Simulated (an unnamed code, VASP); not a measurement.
# Be2C in two plane-wave programs, part 2 of 2

Wanted: the spread between two codes on one cell, functional and k mesh. The cell is taken from a series of runs on this material, whose earlier steps may have relaxed, scaled, displaced or heated it; both programs get it as it stands.

VASP 6.6.1 and the unnamed code.

So far. Step 2 (VASP: single point, PBE, spin-orbit coupling): The run ends at a pressure of 0.17 GPa.

### 3. The unnamed code: single point, PBE, spin-orbit coupling

Level of this step: the unnamed code beside VASP: Kohn-Sham DFT, plane waves, PBE, spin-orbit coupling (unnamed code).

The unnamed code runs on its fully relativistic PAW (standard-fr) files.

The same cell, functional, mesh and smearing now go to the unnamed code, which takes its cutoff from its data sets.

input.yaml reads:

```yaml
crystal:
  lattice:
    - [0.0, 2.165, 2.165]
    - [2.165, 0.0, 2.165]
    - [2.165, 2.165, 0.0]
  atoms:
    - { symbol: C, position: [0.0, 0.0, 0.0] }
    - { symbol: Be, position: [0.75, 0.75, 0.75] }
    - { symbol: Be, position: [0.25, 0.25, 0.25] }
kpoints:
  mp_grid: { grid: [14, 14, 14] }
scf:
  occupations: { method: fermi_dirac, width: 0.05 }
  n_extra_bands: 10
hamiltonian:
  xc: pbe
  pseudopotentials: { kind: paw_fr }
output:
  forces: true
  stress: true
  dos:
    projected: true
    de: 0.05
    e_range: [-28, 12]
    nscf_kmesh: { grid: [24, 24, 24] }
magnetization:
  noncollinear: true
  spin_orbit: true
```

Run with:

```bash
dft run input.yaml --threads 2 --pin off --max-ram 4096MiB --backend cpu --events-out ev --progress --plain --runs-dir out
```

Numbers of over 12 decimals in the logs are rounded to 6 here.

Output:

```text
scf.n_extra_bands = 10 over 8 filled bands (N_el = 8.0): the run solves 18 bands
Engine: dft, x86_64-unknown-linux-gnu
Pseudopotentials: kind: paw_fr
Pseudopotential: C, paw_fr, valence charge 4, recommended cutoff 420 eV (normal), C.paw#standard-fr
Pseudopotential: Be, paw_fr, valence charge 2, recommended cutoff 420 eV (normal), Be.paw#standard-fr
Functional definition: PBE
  parameter kappa = 0.804
  parameter beta = 0.066725
  exchange = pbe_x(kappa = kappa, mu = beta*pi^2/3)
  correlation = pbe_c(beta = beta)
non-collinear run that drives no moment, with spin-orbit: no starting moment large enough to seed its density (crystal.atoms[].spin), no starting occupations that ask for one, no magnetisation constraint and no magnetic field, so the semilocal B_xc is pinned to zero
Crystal: 3 atoms, lattice volume = 20.296 Å³
Basis set: ecut = 420 eV, 411 PW (Γ), exchange–correlation on 48×48×48 points (8 copies of the dense FFT grid, shifted against one another)
Bands: 18, of which v1, the nominal top of the filled ones, is band 8 counted from 1 (7 counted from 0)
Symmetry: 48 space group operations + 48 with time reversal
Magnetic group: BNS 225.117 (UNI 1619), of the structure as read, at distance tolerance 2.7e-5 Å
k-points: 104 of 2744
Projection manifold: j_resolved (fully-relativistic pseudo-atomic orbitals)
Non-local potential: C, projectors of the file, l = 0: 2, l = 1: 4, l = 2: 2
Non-local potential: Be, projectors of the file, l = 0: 2, l = 1: 4, l = 2: 2
PAW form: soft (Blöchl's): semilocal exchange-correlation on the pseudo side does not see the compensation charge
PAW one-centre angular grid: C, 110 points (default); XC on 64 Gauss nodes
PAW one-centre angular grid: Be, 110 points (default); XC on 64 Gauss nodes
Initial density: superposition of atomic densities (chi_scale 0.1, normalization cell, long waves kept (reshape's long-wave potential 0.00 eV rms))
Initial wavefunctions: pseudopotential atomic-orbital guess
Functional: x = pbe(κ = 0.804, μ = 0.219515), c = pbe(β = 0.066725)
SCF iter   1: F=—  HF=-437.874029 eV  |F-HF|=—  |Δ(HF+E_count)|=         —  Δρ=9.31e-2  dr2=2.33e0  dr2_m=0.00e0 (ungated)  ethr=3.10e-3  |M|=0.00e0 ∫|m|=0.00e0 μB  |m|>n=0.0e0 m-floor=0.0e0 τ_xc=0.0e0  β_m=0.30  ⟨swp⟩=5.5  Hψ=5520  notcnv=0
preconditioner: auto → none  [insulator: Δε(μ)=2.352 eV  Ē_g=15.241 eV  σ=0.050 eV  W_gap=1.00  n_scr=0 (ndim 8)  ℏωp=23.3 eV  f_vac=0.000  D(μ)=0.00/eV (n_scr^D=0)  ε∞_Penn≈3.3]
SCF iter   2: F=—  HF=-437.244385 eV  |F-HF|=—  |Δ(HF+E_count)|=   6.30e-1  Δρ=3.53e-2  dr2=3.00e-1  dr2_m=0.00e0 (ungated)  ethr=3.10e-3  |M|=0.00e0 ∫|m|=0.00e0 μB  |m|>n=0.0e0 m-floor=0.0e0 τ_xc=0.0e0  β_m=0.38  ⟨swp⟩=2.4  Hψ=2064  notcnv=0  defer=354
SCF iter   3: F=—  HF=-437.173492 eV  |F-HF|=—  |Δ(HF+E_count)|=   7.09e-2  Δρ=1.55e-2  dr2=3.54e-2  dr2_m=0.00e0 (ungated)  ethr=3.10e-3  |M|=0.00e0 ∫|m|=0.00e0 μB  |m|>n=0.0e0 m-floor=0.0e0 τ_xc=0.0e0  β_m=0.59  ⟨swp⟩=3.0  Hψ=1371  notcnv=0  defer=354
SCF iter   4: F=—  HF=-437.172990 eV  |F-HF|=—  |Δ(HF+E_count)|=   5.03e-4  Δρ=1.12e-3  dr2=1.55e-4  dr2_m=0.00e0 (ungated)  ethr=4.42e-4  |M|=0.00e0 ∫|m|=0.00e0 μB  |m|>n=0.0e0 m-floor=0.0e0 τ_xc=0.0e0  β_m=0.70  ⟨swp⟩=2.0  Hψ=1111  notcnv=0  defer=354
SCF iter   5: F=—  HF=-437.173022 eV  |F-HF|=—  |Δ(HF+E_count)|=   3.25e-5  Δρ=1.95e-4  dr2=2.56e-6  dr2_m=0.00e0 (ungated)  ethr=1.93e-6  |M|=0.00e0 ∫|m|=0.00e0 μB  |m|>n=0.0e0 m-floor=0.0e0 τ_xc=0.0e0  β_m=0.85  ⟨swp⟩=2.0  Hψ=1075  notcnv=0  defer=354
SCF iter   6: F=—  HF=-437.173025 eV  |F-HF|=—  |Δ(HF+E_count)|=   3.27e-6  Δρ=1.03e-5  dr2=9.09e-9  dr2_m=0.00e0 (ungated)  ethr=1.25e-9  |M|=0.00e0 ∫|m|=0.00e0 μB  |m|>n=0.0e0 m-floor=0.0e0 τ_xc=0.0e0  β_m=0.84  ⟨swp⟩=9.3  Hψ=5161  notcnv=0
SCF iter   7: F=-437.173025 eV  HF=-437.173025 eV  |F-HF|=6.78e-11  |Δ(HF+E_count)|=   3.48e-9  Δρ=7.56e-7  dr2=4.64e-11  dr2_m=0.00e0 (ungated)  ethr=1.14e-10  |M|=0.00e0 ∫|m|=0.00e0 μB  |m|>n=0.0e0 m-floor=0.0e0 τ_xc=0.0e0  ⟨swp⟩=1.2  Hψ=2403  notcnv=0
SCF 1 converged in 7 iterations: F = -437.173025 eV  dr2 = 4.64e-11
  greatest PAW one-centre occupation: 0.622 electrons in one spin orbital (limit 2), on the C atom at site 0 (counted from 0), in its partial waves of l = 0
NSCF: frozen V_eff on 413 k-points
SCF converged after 7 iterations
Magnetization: |M| = 0.0000 μB,  M = (+0.0000, +0.0000, +0.0000) μB
Absolute magnetization: 0.0000 μB (∫|m|)
  site 0: m = (+0.0000, +0.0000, +0.0000) μB, |m| = 0.0000 μB  (R = 0.77 Å)
  site 1: m = (+0.0000, +0.0000, +0.0000) μB, |m| = 0.0000 μB  (R = 0.77 Å)
  site 2: m = (+0.0000, +0.0000, +0.0000) μB, |m| = 0.0000 μB  (R = 0.77 Å)
Free energy (F): -437.173025 eV
Harris-Foulkes:  -437.173025 eV  (|F-HF|=6.78e-11)
Internal energy: -437.173025 eV  (E = F + TS)
E sigma→0 (E₀):  -437.173025 eV
Entropy (-TS):   -0.000000 eV (-0.000 meV/atom)
Fermi energy:    10.176517 eV
--- Per-component energies (eV) ---
  E_band       = 25.179332
  E_kinetic    = 135.248233
  E_local      = -87.386178  (includes V_loc(G=0)·N_el)
  E_nonlocal   = 35.292043
  E_hartree    = 27.467335
  E_xc         = -89.285413
  E_vxc        = -103.426364  (∫ρ·V_xc dr)
  E_paw        = -218.376668  (= ΣΔE_a)
  E_vpaw       = -9.483041  (= ΣTr[D̂ρ^β])
  E_aug_tail   = 0.000007  (compensation charges beyond the density's cutoff)
  E_ewald      = -240.132385
  E_smearing   = -0.000000  (= −TS)
  E_closure    = -0.000000  (closes the sum)
  Σ components = -437.173025   (vs F -437.173025, Δ=0.00e0)
--- Forces (eV/Å), atoms counted from 1 ---
  atom   1  C     -0.00000000    -0.00000000    -0.00000000
  atom   2  Be     0.00000000     0.00000000     0.00000000
  atom   3  Be     0.00000000     0.00000000     0.00000000
  max |Σ_I F_I| component: 6.48e-17 eV/Å
--- Stress (GPa, compression-positive) ---
       -0.215623      -0.000000       0.000000
        0.000000      -0.215623       0.000000
        0.000000      -0.000000      -0.215623
  P = ⅓ Tr σ = -0.2156 GPa (-2.156 kbar)
--- Band table (eV; the first three rows and the last of 104) ---
  k-point 0: bands = [... 4 lower, 9.5817, 9.5817, 9.5817, 9.5817, 13.7125, 13.7125, 13.7147, 13.7147, ... 6 higher]
  k-point 1: bands = [... 4 lower, 9.4101, 9.4101, 9.4160, 9.4160, 13.9550, 13.9550, 13.9567, 13.9567, ... 6 higher]
  k-point 2: bands = [... 4 lower, 9.0291, 9.0291, 9.0345, 9.0345, 14.4988, 14.4988, 14.5008, 14.5008, ... 6 higher]
  k-point 103: bands = [... 4 lower, 3.4674, 3.4674, 3.9065, 3.9065, 14.8275, 14.8275, 18.1934, 18.1934, ... 6 higher]
```

Wall time 6.7 s (2 threads of Intel Xeon 6975P-C (Granite Rapids), shared host); peak memory 0.42 GiB.

### 4. Side by side

Known differences besides the potentials themselves: spin-orbit coupling enters by fully relativistic files in the unnamed code and inside the spheres in VASP; the cutoff is 420 eV in the unnamed code and 520 eV in VASP. Total energies have different zeros and are not compared.

The two programs side by side:

| quantity | unnamed code | VASP | difference |
| --- | --- | --- | --- |
| pressure (GPa) | -0.22 | 0.17 | -0.39 |
| gap on the k mesh (eV) | 1.167 | 1.154 | +0.013 |

A gap on the mesh is an upper bound, since the band edges may lie between its points.

### 5. Results

```yaml
difference_in_gap_on_the_k_mesh_single_point_pbe_spin_orbit_coupling: 0.013 eV
```

What this shows: The difference in gap on the k mesh is 0.013 eV (single point, PBE, spin-orbit coupling), within the 0.08 eV picked in this series as the mark of a large difference. Such differences can come from data sets, numerical settings and the points named under the comparisons, not from the functional's error against experiment.

[Lines on the potential files, build, host, timing and source positions are cut from VASP's logs without a mark.]

[Logs are printed without paths, hosts, clocks, repeated set-up lines and the standing remarks that a program may print on its own settings, such as how far it seeks lower states.]

[Hosts, paths, dates, database ids (printed as entryN), source tags and the programs' standing remarks are cut or masked in the printed files.]

[VASP runs that did not converge can be left out without a line of their own.]
